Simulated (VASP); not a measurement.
# YNi5 (P6/mmm) in VASP: relaxation of cell and atoms with LDA

Aim: the relaxation of cell and atoms of YNi5 with LDA.

Program: VASP 6.6.1. These are calculated values, not measurements. Logs are shortened: lines on timing, memory, paths and dates and some standing lists are left out, and cuts for length are marked.

### Step 1. The cell of the first run

Symmetry: P6/mmm, No. 191, hexagonal system. The conventional cell has a = 4.883 Å, b = 4.883 Å, c = 3.967 Å, α = 90.00°, β = 90.00°, γ = 120.00°. Y (site symmetry 6/mmm) has 18 Ni at 2.82 to 3.15 Å within 3.7 Å. Ni (site symmetry -6m2) has 9 Ni at 2.43 to 2.82 Å and 3 Y at 2.82 Å within 3.2 Å. Ni (site symmetry mmm) has 8 Ni at 2.43 to 2.44 Å and 4 Y at 3.15 Å within 3.2 Å.

### Step 2. Relaxation of cell and atoms, LDA, collinear spin, ferromagnetic start

Contents of INCAR:

```
PREC     = Accurate       # precision mode
ENCUT    = 600            # plane-wave cutoff, eV
EDIFF    = 1E-6           # SCF threshold, eV
ISMEAR   = 1              # smearing method
SIGMA    = 0.25           # smearing width, eV
LREAL    = F              # projectors in reciprocal space
LASPH    = T              # aspherical terms in the spheres
NELM     = 150            # most SCF steps
ALGO     = Normal         # electronic algorithm
ISIF     = 3              # what is computed and relaxed
LWAVE    = F              # write WAVECAR
LCHARG   = F              # write CHGCAR
ISPIN    = 2              # spin polarisation
MAGMOM   = 0 2 2 2 2 2    # initial moments
LORBIT   = 11             # projections on sites
LMAXMIX  = 4              # l up to which the mixer works
GGA      = CA             # functional
IBRION   = 2              # ionic algorithm
NSW      = 80             # ionic steps
EDIFFG   = -0.005         # ionic threshold
KPAR     = 4
```

Contents of KPOINTS:

```
Automatic mesh
0
Gamma
  9 9 8
```

Contents of POSCAR:

```
YNi5
1.0
    4.8830000000      0.0000000000      0.0000000000
   -2.4415000000      4.2288020467      0.0000000000
    0.0000000000      0.0000000000      3.9670000000
Y Ni
1 5
Direct
    0.0000000000      0.0000000000      0.0000000000
    0.3333333333      0.6666666667      0.0000000000
    0.6666666667      0.3333333333      0.0000000000
    0.5000000000      0.0000000000      0.5000000000
    0.5000000000      0.5000000000      0.5000000000
    0.0000000000      0.5000000000      0.5000000000
```

Potentials or basis: VASP PAW LDA potentials, release 64 (Y_sv, Ni).

Run with:

```console
$ cat potpaw_LDA.64/Y_sv/POTCAR potpaw_LDA.64/Ni/POTCAR > POTCAR
$ mpirun -np 4 vasp_std > vasp.out
```

OUTCAR:

```text
PREC = Accurate
   ENCUT = 600
   EDIFF = 1E-6
   ISMEAR = 1
   LREAL = F
   LASPH = T
   NELM = 150
   ISIF = 3
   ISPIN = 2
   LORBIT = 11
   GGA = CA
   IBRION = 2
   NSW = 80
   EDIFFG = -0.005

 ion  position               nearest neighbor table
   1  0.000  0.000  0.000-   2 2.82   3 2.82   3 2.82   2 2.82   3 2.82   2 2.82   4 3.15   4 3.15
                             4 3.15   4 3.15   6 3.15   6 3.15   6 3.15   5 3.15   5 3.15   6 3.15
   2  0.333  0.667  0.000-   6 2.43   6 2.43   4 2.43   4 2.43   5 2.43   5 2.43   1 2.82   3 2.82
                             3 2.82   1 2.82   1 2.82   3 2.82
   3  0.667  0.333  0.000-   6 2.43   6 2.43   4 2.43   4 2.43   5 2.43   5 2.43   2 2.82   1 2.82
                             2 2.82   1 2.82   1 2.82   2 2.82
   4  0.500  0.000  0.500-   2 2.43   3 2.43   2 2.43   3 2.43   5 2.44   6 2.44   5 2.44   6 2.44
                             1 3.15   1 3.15   1 3.15   1 3.15
   5  0.500  0.500  0.500-   2 2.43   3 2.43   2 2.43   3 2.43   6 2.44   6 2.44   4 2.44   4 2.44
                             1 3.15   1 3.15   1 3.15   1 3.15
   6  0.000  0.500  0.500-   2 2.43   3 2.43   2 2.43   3 2.43   5 2.44   5 2.44   4 2.44   4 2.44
                             1 3.15   1 3.15   1 3.15   1 3.15

  LATTYP: Found a hexagonal cell.
 ALAT       =     4.8830000000
 C/A-ratio  =     0.8124104034

  Lattice vectors:

 A1 = (   4.8830000000,   0.0000000000,   0.0000000000)
 A2 = (  -2.4415000000,   4.2288020467,   0.0000000000)
 A3 = (   0.0000000000,   0.0000000000,   3.9670000000)

Analysis of symmetry for initial positions (statically):
=====================================================================
 Subroutine PRICEL returns:
 Original cell was already a primitive cell.

 Routine SETGRP: Setting up the symmetry group for a
 hexagonal supercell.

 Subroutine GETGRP returns: Found 24 space group operations
 (whereof 24 operations were pure point group operations)
 out of a pool of 24 trial point group operations.

The static configuration has the point symmetry D_6h.

Analysis of symmetry for dynamics (positions and initial velocities):
=====================================================================
 Subroutine PRICEL returns:
 Original cell was already a primitive cell.

 Routine SETGRP: Setting up the symmetry group for a
 hexagonal supercell.

 Subroutine GETGRP returns: Found 24 space group operations
 (whereof 24 operations were pure point group operations)
 out of a pool of 24 trial point group operations.

The dynamic configuration has the point symmetry D_6h.

Analysis of structural, dynamic, and magnetic symmetry:
=====================================================================
 Subroutine PRICEL returns:
 Original cell was already a primitive cell.

 Routine SETGRP: Setting up the symmetry group for a
 hexagonal supercell.

 Subroutine GETGRP returns: Found 24 space group operations
 (whereof 24 operations were pure point group operations)
 out of a pool of 24 trial point group operations.

The overall configuration has the point symmetry D_6h.

 Subroutine INISYM returns: Found 24 space group operations
 (whereof 24 operations are pure point group operations),
 and found     1 'primitive' translations

----------------------------------------------------------------------------------------

                                     Primitive cell

  volume of cell :      81.9155

  direct lattice vectors                    reciprocal lattice vectors
     4.883000000  0.000000000  0.000000000     0.204792136  0.118236795  0.000000000
    -2.441500000  4.228802047  0.000000000     0.000000000  0.236473590  0.000000000
     0.000000000  0.000000000  3.967000000     0.000000000  0.000000000  0.252079657

  length of vectors
     4.883000000  4.883000000  3.967000000     0.236473590  0.236473590  0.252079657

  position of ions in fractional coordinates (direct lattice)
     0.000000000  0.000000000  0.000000000
     0.333333333  0.666666667  0.000000000
     0.666666667  0.333333333  0.000000000
     0.500000000  0.000000000  0.500000000
     0.500000000  0.500000000  0.500000000
     0.000000000  0.500000000  0.500000000

  ion indices of the primitive-cell ions
   primitive index   ion index
                 1           1
                 2           2
                 3           3
                 4           4
                 5           5
                 6           6

----------------------------------------------------------------------------------------

 KPOINTS: Automatic mesh

Automatic generation of k-mesh.
 Grid dimensions read from file:
 generate k-points for:    9    9    8

 Generating k-lattice:

  Cartesian coordinates                     Fractional coordinates (reciprocal lattice)
     0.022754682  0.013137422  0.000000000     0.111111111  0.000000000  0.000000000
     0.000000000  0.026274843  0.000000000     0.000000000  0.111111111  0.000000000
     0.000000000  0.000000000  0.031509957     0.000000000  0.000000000  0.125000000

  Length of vectors
     0.026274843  0.026274843  0.031509957

  Shift w.r.t. Gamma in fractional coordinates (k-lattice)
     0.000000000  0.000000000  0.000000000

 Subroutine IBZKPT returns following result:
 ===========================================

 Found     60 irreducible k-points:

 Following reciprocal coordinates:
            Coordinates               Weight
  0.000000  0.000000  0.000000      1.000000
  0.111111 -0.000000  0.000000      6.000000
  0.222222 -0.000000  0.000000      6.000000
  0.333333 -0.000000  0.000000      6.000000
  0.444444 -0.000000  0.000000      6.000000
  0.111111  0.111111  0.000000      6.000000
[... 16 lines left out ...]
  0.333333  0.222222  0.125000     24.000000
  0.333333  0.333333  0.125000      4.000000
 [... further k-points ...]
   k-points           NKPTS =     60   k-points in BZ     NKDIM =     60   number of bands    NBANDS=     41
   number of dos      NEDOS =    301   number of ions     NIONS =      6
   total plane-waves  NPLWV =  51200
   dimension x,y,z NGX =    40 NGY =   40 NGZ =   32
   dimension x,y,z NGXF=    80 NGYF=   80 NGZF=   64
   ions per type =               1   5
   NGX,Y,Z   is equivalent  to a cutoff of  13.62, 13.62, 13.41 a.u.
   NGXF,Y,Z  is equivalent  to a cutoff of  27.24, 27.24, 26.82 a.u.
 SYSTEM =  unknown system
   PREC   = accura    normal or accurate (medium, high low for compatibility)
   ISTART =      0    job   : 0-new  1-cont  2-samecut
   ICHARG =      2    charge: 1-file 2-atom 10-const
   ISPIN  =      2    spin polarized calculation?
   LNONCOLLINEAR =      F non collinear calculations
   LSORBIT =      F    spin-orbit coupling
   LASPH  =      T    aspherical Exc in radial PAW
   ENCUT  =  600.0 eV  44.10 Ry    6.64 a.u.   9.75  9.75  7.92*2*pi/ulx,y,z
   NELM   =    150;   NELMIN=  2; NELMDL= -5     # of ELM steps
   EDIFF  = 0.1E-05   stopping-criterion for ELM
   LREAL  =      F    real-space projection
   EDIFFG = -.5E-02   stopping-criterion for IOM
   NSW    =     80    number of steps for IOM
   IBRION =      2    ionic relax: 0-MD 1-quasi-New 2-CG
   NFREE  =      1    steps in history (QN), initial steepest desc. (CG)
   ISIF   =      3    stress and relaxation
   ISYM   =      2    0-nonsym 1-usesym 2-fastsym
   POTIM  = 0.5000    time-step for ionic-motion
   TEBEG  =    0.0;   TEEND  =   0.0 temperature during run
   PSTRESS=    0.0 pullay stress
   NELECT =      61.0000    total number of electrons
   NUPDOWN=      -1.0000    fix difference up-down
   EMIN   =  10.00;   EMAX   =-10.00  energy-range for DOS
   EFERMI =   0.00;   METHOD = LEGACY
   ISMEAR =     1;   SIGMA  =   0.25  broadening in eV -4-tet -1-fermi 0-gaus
   EFERMI_NEDOS =   21; number of points for ismear=-14 and -15
   IALGO  =     38    algorithm
   IMIX   =      4    mixing-type and parameters
     AMIX     =   0.40;   BMIX     =  1.00
     AMIX_MAG =   1.60;   BMIX_MAG =  1.00
  volume/ion in A,a.u.               =      13.65        92.13
  Fermi-wavevector in a.u.,A,eV,Ry     =   1.483871  2.804109 29.958285  2.201872
  Thomas-Fermi vector in A             =   2.597478
   LORBIT       =     11    0 simple, 1 ext, 2 COOP (PROOUT), +10 PAW based schemes
   GGA     = CA    functional components
   LHFCALC =     F    Hartree Fock is set to
   AEXX    =    0.0000 exact exchange contribution
   IVDW    =     0    specifies the selected vdW correction
   LEPSILON=     F    determine dielectric tensor
   LRPA    =     F    only Hartree local field effects (RPA)
 conjugate gradient relaxation of ions
 spin polarized calculation
 Methfessel and Paxton  Order N= 1 SIGMA  =   0.25
  energy-cutoff  :      600.00
  volume of cell :       81.92
 maximum number of plane-waves:      2752
 NGX is ok and might be reduce to    40
   NGX = 19   NGY = 19   NGZ = 15

--------------------------------------- Ionic step        1  -------------------------------------------

 number of electron      60.9999981 magnetization       0.5723741

 number of electron      60.9999980 magnetization      -0.2114742

 Free energy of the ion-electron system (eV)
  ---------------------------------------------------
  ext. energy  EPLUGINS =         0.00000000
  ---------------------------------------------------
  free energy    TOTEN  =       -41.65119691 eV

  energy without entropy =      -41.64448134  energy(sigma->0) =      -41.64895838

------------------------ aborting loop because EDIFF is reached ----------------------------------------

  FORCE on cell =-STRESS in cart. coord.  units (eV):
  Direction    XX          YY          ZZ          XY          YZ          ZX
  --------------------------------------------------------------------------------------
  -------------------------------------------------------------------------------------
  Total       -6.3762311     -6.3762311     -7.1363435      0.0000000      0.0000000      0.0000000
  in kB     -124.7120312   -124.7120312   -139.5789884      0.0000000      0.0000000      0.0000000
  external PRESSURE =    -129.6676836 kB  Pullay stress =       0.0000000 kB
[... 103 lines left out ...]
  FREE ENERGIE OF THE ION-ELECTRON SYSTEM (eV)
  ---------------------------------------------------
  free  energy   TOTEN  =       -41.9398515976 eV

  energy  without entropy=      -41.9306369135  energy(sigma->0) =      -41.93678004

[... ionic steps 4 to 28 ...]

--------------------------------------- Ionic step       29  -------------------------------------------

 number of electron      61.0000023 magnetization       0.0000000

------------------------ aborting loop because EDIFF is reached ----------------------------------------
[... 75 lines left out ...]
--------------------------------------- Ionic step       31  -------------------------------------------

 number of electron      61.0000023 magnetization       0.0000000

 Free energy of the ion-electron system (eV)
  ---------------------------------------------------
  ext. energy  EPLUGINS =         0.00000000
  ---------------------------------------------------
  free energy    TOTEN  =       -41.93992513 eV

  energy without entropy =      -41.93068274  energy(sigma->0) =      -41.93684433

 E-fermi :   7.9678     XC(G=0): -12.9794

 val. band max:        7.9663779679   @ k =   0.3333   0.1111   0.3750
 cond. band min:       7.9706262723   @ k =   0.4444  -0.0000   0.5000
 fundamental gap:      0.0042483044
 Fermi energy:         7.9678031282

 spin component 1

 k-point     1 :       0.0000    0.0000    0.0000
  band No.  band energies     occupation
      1     -33.4723      1.00000
      2     -13.7048      1.00000
      3     -13.7048      1.00000
      4     -13.6188      1.00000
      5      -0.2812      1.00000
      6       3.2967      1.00000
[... 1045 lines left out ...]
     40      16.7492      0.00000
     41      17.0690      0.00000

 [... further k-points ...]

 spin component 2

 k-point     1 :       0.0000    0.0000    0.0000
  band No.  band energies     occupation
      1     -33.4723      1.00000
      2     -13.7048      1.00000
      3     -13.7048      1.00000
      4     -13.6188      1.00000
      5      -0.2812      1.00000
      6       3.2967      1.00000
[... 1080 lines left out ...]
  FREE ENERGIE OF THE ION-ELECTRON SYSTEM (eV)
  ---------------------------------------------------
  free  energy   TOTEN  =       -41.9399251278 eV

  energy  without entropy=      -41.9306827393  energy(sigma->0) =      -41.93684433

 reached required accuracy - stopping structural energy minimisation

 total charge

# of ion       s       p       d       f       tot
--------------------------------------------------
    1        2.237   6.475   1.104   0.069   9.884
    2        0.567   0.511   8.424   0.000   9.502
    3        0.567   0.511   8.424   0.000   9.502
    4        0.571   0.535   8.373   0.000   9.479
    5        0.571   0.535   8.373   0.000   9.479
    6        0.571   0.535   8.373   0.000   9.479
--------------------------------------------------
tot          5.084   9.101  43.071   0.069  57.325

 magnetization (x)

# of ion       s       p       d       f       tot
--------------------------------------------------
    1       -0.000  -0.000   0.000  -0.000  -0.000
    2       -0.000  -0.000   0.000   0.000  -0.000
    3       -0.000  -0.000   0.000   0.000  -0.000
    4        0.000   0.000   0.000   0.000   0.000
    5        0.000   0.000   0.000   0.000   0.000
    6        0.000   0.000   0.000   0.000   0.000
--------------------------------------------------
tot         -0.000  -0.000   0.000  -0.000   0.000
```

It took 29 min on 4 MPI ranks of AMD EPYC 9R45 (Zen 5), shared host; peak memory 0.47 GiB.

Results:

```yaml
Free_energy: -41.9399 eV
Relaxed_volume: 12.56 Å³/atom
Relaxed_cell: a = 4.754 Å, b = 4.754 Å, c = 3.851 Å, α = 90.00°, β = 90.00°, γ = 120.00°
Space_group_after_relaxing_to_0.05_Å: P6/mmm (No. 191)
Energy_gained_by_relaxing: 48.1 meV/atom
Ionic_steps: 31
Pressure_after_relaxing: 0.0 GPa
Net_moment: 0.00 μB per cell
Valence_electrons_inside_the_program's_atomic_spheres: Y 9.88; Ni 9.50, 9.48
```

Step by step:
```
step  energy change (eV)  largest force (eV/Å)  pressure (GPa)  volume (Å³)
   1              0.0000                0.0000          -12.97        81.92
   2              0.0227                0.0000           18.30        69.50
   3             -0.2887                0.0000           -0.23        75.44
   4             -0.2887                0.0000            0.12        75.31
   5             -0.2887                0.0000           -0.22        75.41
   6             -0.2887                0.0000           -0.47        75.35
   7             -0.2887                0.0000           -0.17        75.32
   8             -0.2887                0.0000            0.02        75.32
   9             -0.2887                0.0000           -0.23        75.32
  10             -0.2887                0.0000            0.07        75.32
  11             -0.2887                0.0000           -0.06        75.32
  12             -0.2887                0.0000            0.09        75.32
  13             -0.2887                0.0000            0.29        75.36
  14             -0.2886                0.0000           -0.45        75.49
  15             -0.2887                0.0000           -0.12        75.41
  16             -0.2887                0.0000           -0.25        75.40
  17             -0.2887                0.0000           -0.24        75.38
  18             -0.2887                0.0000           -0.17        75.37
  19             -0.2887                0.0000           -0.09        75.37
  20             -0.2887                0.0000           -0.07        75.36
  21             -0.2887                0.0000            0.24        75.36
  22             -0.2887                0.0000           -0.07        75.38
  23             -0.2887                0.0000           -0.08        75.37
  24             -0.2887                0.0000           -0.08        75.37
  25             -0.2887                0.0000           -0.10        75.37
  26             -0.2887                0.0000           -0.09        75.36
  27             -0.2887                0.0000            0.21        75.36
  28             -0.2887                0.0000           -0.17        75.36
  29             -0.2887                0.0000            0.06        75.36
  30             -0.2887                0.0000           -0.16        75.36
  31             -0.2887                0.0000            0.01        75.36
```

Final structure:
```yaml
crystal:
  lattice:
    - [4.75391, 0.00000, 0.00000]
    - [-2.37696, 4.11701, 0.00000]
    - [0.00000, 0.00000, 3.85060]
  atoms:
    - { symbol: Y, position: [0.00000, 0.00000, 0.00000] }
    - { symbol: Ni, position: [0.33333, 0.66667, 0.00000] }
    - { symbol: Ni, position: [0.66667, 0.33333, 0.00000] }
    - { symbol: Ni, position: [0.50000, 0.00000, 0.50000] }
    - { symbol: Ni, position: [0.50000, 0.50000, 0.50000] }
    - { symbol: Ni, position: [0.00000, 0.50000, 0.50000] }
```

Levels at points of the mesh, in eV from the Fermi level:
Spin up:
| k point | band 27 | band 28 | band 29 | band 30 | band 31 | band 32 | band 33 | band 34 |
| --- | --- | --- | --- | --- | --- | --- | --- | --- |
| (0.00, 0.00, 0.00) | -0.66 | 0.16 | 0.16 | 0.21 | 1.44 | 1.56 | 1.60 | 1.60 |
| (0.00, 0.00, 0.50) | -0.40 | -0.35 | 0.13 | 0.13 | 0.18 | 0.18 | 0.21 | 1.02 |
Spin down:
```
           k point  band 27  band 28  band 29  band 30  band 31  band 32  band 33  band 34
(0.00, 0.00, 0.00)    -0.66     0.16     0.16     0.21     1.44     1.56     1.60     1.60
(0.00, 0.00, 0.50)    -0.40    -0.35     0.13     0.13     0.18     0.18     0.21     1.02
```

Caveat: the starting moments collapsed, and a magnetic state may lie lower.
